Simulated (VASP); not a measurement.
Mg7Br16 (a cell with a defect), 23 atoms in the cell. The cell holds a defect, 23 atoms: a = 7.695 Å, b = 7.695 Å, c = 12.643 Å, α = 90.00°, β = 90.00°, γ = 120.00°. 

```yaml
Program: VASP 6.6.1
Task: single point
Functional: PBE
Potentials_or_basis: VASP PAW PBE potentials, release 64 (Mg, Br)
Cutoff: 520 eV
k_mesh: 2 × 2 × 1
Occupations: gaussian, width 0.1 eV
Spin: no spin polarisation
Dipole_correction: no
Further_INCAR_settings: LREAL = Auto; ALGO = Fast; EDIFF = 1e-06; NBANDS = 80
```

Potentials or basis: VASP PAW PBE potentials, release 64 (Mg, Br).

The run is started by

```console
$ cat potpaw_PBE.64/Mg/POTCAR potpaw_PBE.64/Br/POTCAR > POTCAR
$ mpirun -np 1 vasp_std > vasp.out
```

Hardware: 1 thread of Intel(R) Xeon(R) 6975P-C (Granite Rapids) (shared host).

Task: Estimate the wall time of this run.

Result: Wall time 5 min on 1 thread of Intel(R) Xeon(R) 6975P-C (Granite Rapids), with other jobs on the host, peak memory 0.73 GiB. Counts: scf iterations 17, k points 4.
